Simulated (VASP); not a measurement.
# PdAu3 (Pm-3m) in VASP: a series of runs

The runs below take PdAu3 through single point, with PBEsol+D3(BJ).

All numbers are computed with VASP 6.6.1; they aren't measurements. Logs are shortened: lines on timing, memory, paths and dates and some standing lists are left out, and cuts for length are marked.

**1. The cell of the first run**

The structure is cubic, space group Pm-3m (No. 221). Conventional cell: a = 4.071 Å, b = 4.071 Å, c = 4.071 Å, α = 90.00°, β = 90.00°, γ = 90.00°. Within 3.8 Å of Pd (site symmetry m-3m) lie 12 Au at 2.88 Å. Au (site symmetry 4/mmm) has 4 Pd at 2.88 Å and 8 Au at 2.88 Å within 3.8 Å.

**2. Single point, PBEsol+D3(BJ)**

INCAR reads:

```
PREC = Accurate
ENCUT = 520
EDIFF = 1E-7
ISMEAR = 1
SIGMA = 0.3
LREAL = F
LASPH = T
NELM = 60
ALGO = Normal
ISIF = 2
LWAVE = F
LCHARG = F
GGA = PS
IVDW = 12
NBANDS = 30
```

KPOINTS reads:

```
regular mesh
0
Gamma
  5 5 5
```

POSCAR reads:

```
PdAu3
1.0
    4.0710830000      0.0000000000      0.0000000000
    0.0000000000      4.0710830000      0.0000000000
    0.0000000000      0.0000000000      4.0710830000
Pd Au
1 3
Direct
    0.0000000000      0.0000000000      0.0000000000
    0.0000000000      0.5000000000      0.5000000000
    0.5000000000      0.0000000000      0.5000000000
    0.5000000000      0.5000000000      0.0000000000
```

Potentials or basis: VASP PAW PBE potentials, release 64 (Pd, Au).

Command:

```sh
> cat potpaw_PBE.64/Pd/POTCAR potpaw_PBE.64/Au/POTCAR > POTCAR
> mpirun -np 1 vasp_std > vasp.out
```

OUTCAR:

```text
PREC = Accurate
   ENCUT = 520
   EDIFF = 1E-7
   ISMEAR = 1
   LREAL = F
   LASPH = T
   NELM = 60
   ISIF = 2
   GGA = PS
   IVDW = 12
 IVDW          = 12

 ion  position               nearest neighbor table
   1  0.000  0.000  0.000-   2 2.88   3 2.88   4 2.88   2 2.88   3 2.88   2 2.88   4 2.88   2 2.88
                             3 2.88   4 2.88   3 2.88   4 2.88
   2  0.000  0.500  0.500-   1 2.88   3 2.88   4 2.88   1 2.88   4 2.88   1 2.88   3 2.88   1 2.88
                             3 2.88   4 2.88   4 2.88   3 2.88
   3  0.500  0.000  0.500-   1 2.88   2 2.88   4 2.88   1 2.88   4 2.88   2 2.88   4 2.88   4 2.88
                             1 2.88   2 2.88   1 2.88   2 2.88
   4  0.500  0.500  0.000-   1 2.88   2 2.88   3 2.88   2 2.88   3 2.88   1 2.88   3 2.88   3 2.88
                             1 2.88   2 2.88   2 2.88   1 2.88

  LATTYP: Found a simple cubic cell.
 ALAT       =     4.0710830000

  Lattice vectors:

 A1 = (   4.0710830000,   0.0000000000,   0.0000000000)
 A2 = (   0.0000000000,   4.0710830000,   0.0000000000)
 A3 = (   0.0000000000,   0.0000000000,   4.0710830000)

Analysis of symmetry for initial positions (statically):
=====================================================================
 Subroutine PRICEL returns:
 Original cell was already a primitive cell.

 Routine SETGRP: Setting up the symmetry group for a
 simple cubic supercell.

 Subroutine GETGRP returns: Found 48 space group operations
 (whereof 48 operations were pure point group operations)
 out of a pool of 48 trial point group operations.

The static configuration has the point symmetry O_h .

Analysis of symmetry for dynamics (positions and initial velocities):
=====================================================================
 Subroutine PRICEL returns:
 Original cell was already a primitive cell.

 Routine SETGRP: Setting up the symmetry group for a
 simple cubic supercell.

 Subroutine GETGRP returns: Found 48 space group operations
 (whereof 48 operations were pure point group operations)
 out of a pool of 48 trial point group operations.

The dynamic configuration has the point symmetry O_h .

 Subroutine INISYM returns: Found 48 space group operations
 (whereof 48 operations are pure point group operations),
 and found     1 'primitive' translations

----------------------------------------------------------------------------------------

                                     Primitive cell

  volume of cell :      67.4730

  direct lattice vectors                    reciprocal lattice vectors
     4.071083000  0.000000000  0.000000000     0.245634884  0.000000000  0.000000000
     0.000000000  4.071083000  0.000000000     0.000000000  0.245634884  0.000000000
     0.000000000  0.000000000  4.071083000     0.000000000  0.000000000  0.245634884

  length of vectors
     4.071083000  4.071083000  4.071083000     0.245634884  0.245634884  0.245634884

  position of ions in fractional coordinates (direct lattice)
     0.000000000  0.000000000  0.000000000
     0.000000000  0.500000000  0.500000000
     0.500000000  0.000000000  0.500000000
     0.500000000  0.500000000  0.000000000

  ion indices of the primitive-cell ions
   primitive index   ion index
                 1           1
                 2           2
                 3           3
                 4           4

----------------------------------------------------------------------------------------

 KPOINTS: regular mesh

Automatic generation of k-mesh.
 Grid dimensions read from file:
 generate k-points for:    5    5    5

 Generating k-lattice:

  Cartesian coordinates                     Fractional coordinates (reciprocal lattice)
     0.049126977  0.000000000  0.000000000     0.200000000  0.000000000  0.000000000
     0.000000000  0.049126977  0.000000000     0.000000000  0.200000000  0.000000000
     0.000000000  0.000000000  0.049126977     0.000000000  0.000000000  0.200000000

  Length of vectors
     0.049126977  0.049126977  0.049126977

  Shift w.r.t. Gamma in fractional coordinates (k-lattice)
     0.000000000  0.000000000  0.000000000

 Subroutine IBZKPT returns following result:
 ===========================================

 Found     10 irreducible k-points:

 Following reciprocal coordinates:
            Coordinates               Weight
  0.000000  0.000000  0.000000      1.000000
  0.200000  0.000000  0.000000      6.000000
  0.400000  0.000000  0.000000      6.000000
  0.200000  0.200000  0.000000     12.000000
  0.400000  0.200000  0.000000     24.000000
  0.400000  0.400000  0.000000     12.000000
  0.200000  0.200000  0.200000      8.000000
  0.400000  0.200000  0.200000     24.000000
  0.400000  0.400000  0.200000     24.000000
  0.400000  0.400000  0.400000      8.000000
   k-points           NKPTS =     10   k-points in BZ     NKDIM =     10   number of bands    NBANDS=     30
   number of dos      NEDOS =    301   number of ions     NIONS =      4
   total plane-waves  NPLWV =  27000
   dimension x,y,z NGX =    30 NGY =   30 NGZ =   30
   dimension x,y,z NGXF=    60 NGYF=   60 NGZF=   60
   ions per type =               1   3
   NGX,Y,Z   is equivalent  to a cutoff of  12.25, 12.25, 12.25 a.u.
   NGXF,Y,Z  is equivalent  to a cutoff of  24.50, 24.50, 24.50 a.u.
 SYSTEM =  unknown system
   PREC   = accura    normal or accurate (medium, high low for compatibility)
   ISTART =      0    job   : 0-new  1-cont  2-samecut
   ICHARG =      2    charge: 1-file 2-atom 10-const
   ISPIN  =      1    spin polarized calculation?
   LNONCOLLINEAR =      F non collinear calculations
   LSORBIT =      F    spin-orbit coupling
   LASPH  =      T    aspherical Exc in radial PAW
   ENCUT  =  520.0 eV  38.22 Ry    6.18 a.u.   7.57  7.57  7.57*2*pi/ulx,y,z
   NELM   =     60;   NELMIN=  2; NELMDL= -5     # of ELM steps
   EDIFF  = 0.1E-06   stopping-criterion for ELM
   LREAL  =      F    real-space projection
   EDIFFG = 0.1E-05   stopping-criterion for IOM
   NSW    =      0    number of steps for IOM
   IBRION =     -1    ionic relax: 0-MD 1-quasi-New 2-CG
   NFREE  =      0    steps in history (QN), initial steepest desc. (CG)
   ISIF   =      2    stress and relaxation
   ISYM   =      2    0-nonsym 1-usesym 2-fastsym
   POTIM  = 0.5000    time-step for ionic-motion
   TEBEG  =    0.0;   TEEND  =   0.0 temperature during run
   PSTRESS=    0.0 pullay stress
   NELECT =      43.0000    total number of electrons
   NUPDOWN=      -1.0000    fix difference up-down
   EMIN   =  10.00;   EMAX   =-10.00  energy-range for DOS
   EFERMI =   0.00;   METHOD = LEGACY
   ISMEAR =     1;   SIGMA  =   0.30  broadening in eV -4-tet -1-fermi 0-gaus
   EFERMI_NEDOS =   21; number of points for ismear=-14 and -15
   IALGO  =     38    algorithm
   IMIX   =      4    mixing-type and parameters
     AMIX     =   0.40;   BMIX     =  1.00
     AMIX_MAG =   1.60;   BMIX_MAG =  1.00
  volume/ion in A,a.u.               =      16.87       113.83
  Fermi-wavevector in a.u.,A,eV,Ry     =   1.408816  2.662277 27.004344  1.984763
  Thomas-Fermi vector in A             =   2.530935
   LORBIT       =      0    0 simple, 1 ext, 2 COOP (PROOUT), +10 PAW based schemes
   GGA     = PS    functional components
   LHFCALC =     F    Hartree Fock is set to
   AEXX    =    0.0000 exact exchange contribution
   IVDW    =    12    specifies the selected vdW correction
   LEPSILON=     F    determine dielectric tensor
   LRPA    =     F    only Hartree local field effects (RPA)
 non-spin polarized calculation
 Methfessel and Paxton  Order N= 1 SIGMA  =   0.30
  energy-cutoff  :      520.00
  volume of cell :       67.47
 maximum number of plane-waves:      1839
 NGX is ok and might be reduce to    30
   NGX = 15   NGY = 15   NGZ = 15

 number of electron      42.9999990 magnetization

 Free energy of the ion-electron system (eV)
  ---------------------------------------------------
  ext. energy  EPLUGINS =         0.00000000
  ---------------------------------------------------
  free energy    TOTEN  =       -18.05985741 eV

  energy without entropy =      -18.07161109  energy(sigma->0) =      -18.06377531

 E-fermi :   8.8734     XC(G=0): -12.8455

 val. band max:        8.4677235329   @ k =   0.2000   0.0000   0.0000
 cond. band min:       9.0131592676   @ k =   0.4000   0.4000   0.0000
 fundamental gap:      0.5454357347
 Fermi energy:         8.8734317462

 k-point     1 :       0.0000    0.0000    0.0000
  band No.  band energies     occupation
      1      -0.2796      2.00000
      2       2.1643      2.00000
      3       2.5646      2.00000
      4       2.5646      2.00000
      5       2.6543      2.00000
      6       2.6543      2.00000
[... 22 lines left out ...]
     29      19.4325      0.00000
     30      19.4325      0.00000

 k-point     2 :       0.2000    0.0000    0.0000
  band No.  band energies     occupation
      1       0.1686      2.00000
      2       2.4131      2.00000
      3       2.7127      2.00000
      4       2.8000      2.00000
      5       2.8895      2.00000
      6       2.9039      2.00000
[... 22 lines left out ...]
     29      18.8736      0.00000
     30      19.0138      0.00000

 k-point     3 :       0.4000    0.0000    0.0000
  band No.  band energies     occupation
      1       1.3091      2.00000
      2       2.7377      2.00000
      3       3.0352      2.00000
      4       3.1379      2.00000
      5       3.6261      2.00000
      6       3.6261      2.00000
[... 22 lines left out ...]
     29      18.6108      0.00000
     30      18.9201      0.00000

 k-point     4 :       0.2000    0.2000    0.0000
  band No.  band energies     occupation
      1       0.5874      2.00000
      2       2.6555      2.00000
      3       2.9360      2.00000
      4       2.9564      2.00000
      5       2.9746      2.00000
      6       3.0936      2.00000
[... 154 lines left out ...]
     29      20.3584      0.00000
     30      20.4837      0.00000

 k-point     9 :       0.4000    0.4000    0.2000
  band No.  band energies     occupation
      1       2.2302      2.00000
      2       2.7661      2.00000
      3       2.9650      2.00000
      4       3.0852      2.00000
      5       4.0863      2.00000
      6       4.1492      2.00000
[... 22 lines left out ...]
     29      21.1528      0.00000
     30      22.6449      0.00000

 k-point    10 :       0.4000    0.4000    0.4000
  band No.  band energies     occupation
      1       2.0740      2.00000
      2       2.3500      2.00000
      3       2.3500      2.00000
      4       2.6472      2.00000
      5       4.3032      2.00000
      6       4.3032      2.00000
[... 22 lines left out ...]
     29      23.5274      0.00000
     30      23.7165      0.00000

------------------------ aborting loop because EDIFF is reached ----------------------------------------

 Edisp (eV)   -2.45372

 E8    (eV) :    -1.6535

  FORCE on cell =-STRESS in cart. coord.  units (eV):
  Direction    XX          YY          ZZ          XY          YZ          ZX
  --------------------------------------------------------------------------------------
  -------------------------------------------------------------------------------------
  Total      -5.02232    -5.02232    -5.02232    -0.00000     0.00000    -0.00000
  in kB    -119.25728  -119.25728  -119.25728    -0.00000     0.00000    -0.00000
  external pressure =     -119.26 kB  Pullay stress =        0.00 kB

 VOLUME and BASIS-vectors are now :
 -----------------------------------------------------------------------------
  energy-cutoff  :      520.00
  volume of cell :       67.47
      direct lattice vectors                 reciprocal lattice vectors
     4.071083000  0.000000000  0.000000000     0.245634884  0.000000000  0.000000000
     0.000000000  4.071083000  0.000000000     0.000000000  0.245634884  0.000000000
     0.000000000  0.000000000  4.071083000     0.000000000  0.000000000  0.245634884

 POSITION                                       TOTAL-FORCE (eV/Angst)
 -----------------------------------------------------------------------------------
      0.00000      0.00000      0.00000         0.000000      0.000000      0.000000
      0.00000      2.03554      2.03554         0.000000      0.000000      0.000000
      2.03554      0.00000      2.03554         0.000000      0.000000      0.000000
      2.03554      2.03554      0.00000         0.000000      0.000000      0.000000
 -----------------------------------------------------------------------------------
    total drift:                                0.000000      0.000000     -0.000000

  FREE ENERGIE OF THE ION-ELECTRON SYSTEM (eV)
  ---------------------------------------------------
  free  energy   TOTEN  =       -20.5135802454 eV

  energy  without entropy=      -20.5253339245  energy(sigma->0) =      -20.51749814
```

It took 13 s on 1 thread of AMD EPYC 9R45 (Zen 5), shared host; peak memory 0.15 GiB.

What came out:

```
Free energy                : -20.5136 eV
Pressure                   : -11.9 GPa
Band gap on the k mesh     : zero (an odd number of electrons rules out a gap without spin polarisation)
Dispersion energy per atom : -0.613 eV
```

Caveat: so wide a smearing shifts energies and pressures; the PAW data sets were made with another functional, which shifts forces and pressure a little; spin-orbit coupling is left out, which moves the levels of the heavy elements.

**3. Single point, PBEsol+D3(BJ)**

INCAR reads:

```
SYSTEM = PdAu3
ALGO = Normal ; EDIFF = 1E-7
ENCUT = 520 ; GGA = PS
ISIF = 2 ; ISMEAR = 1
IVDW = 12 ; LASPH = .TRUE.
LCHARG = .FALSE. ; LREAL = .FALSE.
LWAVE = .FALSE. ; NBANDS = 30
NELM = 60 ; PREC = Accurate
SIGMA = 0.2
```

KPOINTS reads:

```
k-points
0
G
  5 5 5
  0 0 0
```

POSCAR is that of step 2.

Potentials or basis: VASP PAW PBE potentials, release 64 (Pd, Au).

Command:

```sh
> cat potpaw_PBE.64/Pd/POTCAR potpaw_PBE.64/Au/POTCAR > POTCAR
> mpirun -np 1 vasp_std > vasp.out
```

OUTCAR:

```text
SYSTEM = PdAu3
   EDIFF = 1E-7
   ENCUT = 520
   GGA = PS
   ISIF = 2
   ISMEAR = 1
   IVDW = 12
   LASPH = .TRUE.
   LREAL = .FALSE.
   NELM = 60
   PREC = Accurate
 IVDW          = 12

 ion  position               nearest neighbor table
   1  0.000  0.000  0.000-   2 2.88   3 2.88   4 2.88   2 2.88   3 2.88   2 2.88   4 2.88   2 2.88
                             3 2.88   4 2.88   3 2.88   4 2.88
   2  0.000  0.500  0.500-   1 2.88   3 2.88   4 2.88   1 2.88   4 2.88   1 2.88   3 2.88   1 2.88
                             3 2.88   4 2.88   4 2.88   3 2.88
   3  0.500  0.000  0.500-   1 2.88   2 2.88   4 2.88   1 2.88   4 2.88   2 2.88   4 2.88   4 2.88
                             1 2.88   2 2.88   1 2.88   2 2.88
   4  0.500  0.500  0.000-   1 2.88   2 2.88   3 2.88   2 2.88   3 2.88   1 2.88   3 2.88   3 2.88
                             1 2.88   2 2.88   2 2.88   1 2.88

  LATTYP: Found a simple cubic cell.
 ALAT       =     4.0710830000

  Lattice vectors:

 A1 = (   4.0710830000,   0.0000000000,   0.0000000000)
 A2 = (   0.0000000000,   4.0710830000,   0.0000000000)
 A3 = (   0.0000000000,   0.0000000000,   4.0710830000)

Analysis of symmetry for initial positions (statically):
=====================================================================
[... 165 lines left out ...]
 cond. band min:       9.0165276653   @ k =   0.4000   0.4000   0.0000
 fundamental gap:      0.5522170605
 Fermi energy:         8.9532257855

 k-point     1 :       0.0000    0.0000    0.0000
  band No.  band energies     occupation
      1      -0.2781      2.00000
      2       2.1682      2.00000
      3       2.5646      2.00000
      4       2.5646      2.00000
      5       2.6569      2.00000
      6       2.6569      2.00000
[... 319 lines left out ...]
     29      23.5294      0.00000
     30      23.7161      0.00000

------------------------ aborting loop because EDIFF is reached ----------------------------------------

 Edisp (eV)   -2.45372

 E8    (eV) :    -1.6535

  FORCE on cell =-STRESS in cart. coord.  units (eV):
  Direction    XX          YY          ZZ          XY          YZ          ZX
  --------------------------------------------------------------------------------------
  -------------------------------------------------------------------------------------
  Total      -4.99222    -4.99222    -4.99222    -0.00000     0.00000    -0.00000
  in kB    -118.54252  -118.54252  -118.54252    -0.00000     0.00000    -0.00000
  external pressure =     -118.54 kB  Pullay stress =        0.00 kB

 VOLUME and BASIS-vectors are now :
 -----------------------------------------------------------------------------
  energy-cutoff  :      520.00
  volume of cell :       67.47
      direct lattice vectors                 reciprocal lattice vectors
     4.071083000  0.000000000  0.000000000     0.245634884  0.000000000  0.000000000
     0.000000000  4.071083000  0.000000000     0.000000000  0.245634884  0.000000000
     0.000000000  0.000000000  4.071083000     0.000000000  0.000000000  0.245634884

 POSITION                                       TOTAL-FORCE (eV/Angst)
 -----------------------------------------------------------------------------------
      0.00000      0.00000      0.00000         0.000000      0.000000      0.000000
      0.00000      2.03554      2.03554         0.000000      0.000000      0.000000
      2.03554      0.00000      2.03554         0.000000      0.000000      0.000000
      2.03554      2.03554      0.00000         0.000000      0.000000      0.000000
 -----------------------------------------------------------------------------------
    total drift:                                0.000000      0.000000     -0.000000

  FREE ENERGIE OF THE ION-ELECTRON SYSTEM (eV)
  ---------------------------------------------------
  free  energy   TOTEN  =       -20.5148162877 eV

  energy  without entropy=      -20.5147088493  energy(sigma->0) =      -20.51478047
```

OSZICAR:

```text
N       E                     dE             d eps       ncg     rms          rms(c)
DAV:   1     0.270640809735E+03    0.27064E+03   -0.21313E+04   600   0.137E+03
DAV:   2    -0.126606058502E+02   -0.28330E+03   -0.26986E+03   648   0.312E+02
DAV:   3    -0.197424066636E+02   -0.70818E+01   -0.69877E+01   678   0.503E+01
DAV:   4    -0.197915689803E+02   -0.49162E-01   -0.49149E-01   654   0.440E+00
DAV:   5    -0.197923036877E+02   -0.73471E-03   -0.73470E-03   690   0.563E-01    0.168E+01
DAV:   6    -0.183543213916E+02    0.14380E+01   -0.62610E+00   660   0.266E+01    0.130E+01
DAV:   7    -0.182354705907E+02    0.11885E+00   -0.46908E+00   666   0.147E+01    0.686E+00
DAV:   8    -0.180663873816E+02    0.16908E+00   -0.54226E-01   660   0.854E+00    0.357E+00
DAV:   9    -0.180680371792E+02   -0.16498E-02   -0.66298E-02   692   0.173E+00    0.681E-01
DAV:  10    -0.180610869897E+02    0.69502E-02   -0.43073E-02   660   0.172E+00    0.901E-02
DAV:  11    -0.180610982110E+02   -0.11221E-04   -0.67505E-04   666   0.202E-01    0.462E-02
DAV:  12    -0.180610941611E+02    0.40499E-05   -0.13399E-05   656   0.279E-02    0.761E-03
DAV:  13    -0.180610934490E+02    0.71213E-06   -0.21551E-06   690   0.110E-02    0.272E-03
DAV:  14    -0.180610934570E+02   -0.79758E-08   -0.30780E-07   466   0.385E-03
   1 F= -.20514816E+02 E0= -.20514780E+02  d E =-.107438E-03
```

stdout:

```text
POSCAR found type information on POSCAR PdAu
 POSCAR found :  2 types and       4 ions
 scaLAPACK will be used
 -----------------------------------------------------------------------------
|                                                                             |
|                                                                             |
|     You enforced a specific xc type in the INCAR file but a different       |
|     I HOPE YOU KNOW WHAT YOU ARE DOING!                                     |
|                                                                             |
 -----------------------------------------------------------------------------

 LDA part: xc-table for (Slater+PW92), standard interpolation
 POSCAR, INCAR and KPOINTS ok, starting setup
 FFT: planning ... GRIDC
 FFT: planning ... GRID_SOFT
 FFT: planning ... GRID
 WAVECAR not read
 entering main loop
```

Run time: 12 s. Hardware: 1 thread of AMD EPYC 9R45 (Zen 5), shared host; peak memory 0.15 GiB.

What came out:

```yaml
Free_energy: -20.5148 eV
Pressure: -11.9 GPa
Band_gap_on_the_k_mesh: zero (an odd number of electrons rules out a gap without spin polarisation)
Dispersion_energy_per_atom: -0.613 eV
```

Caveat: the PAW data sets were made with another functional, which shifts forces and pressure a little; spin-orbit coupling is left out, which moves the levels of the heavy elements.
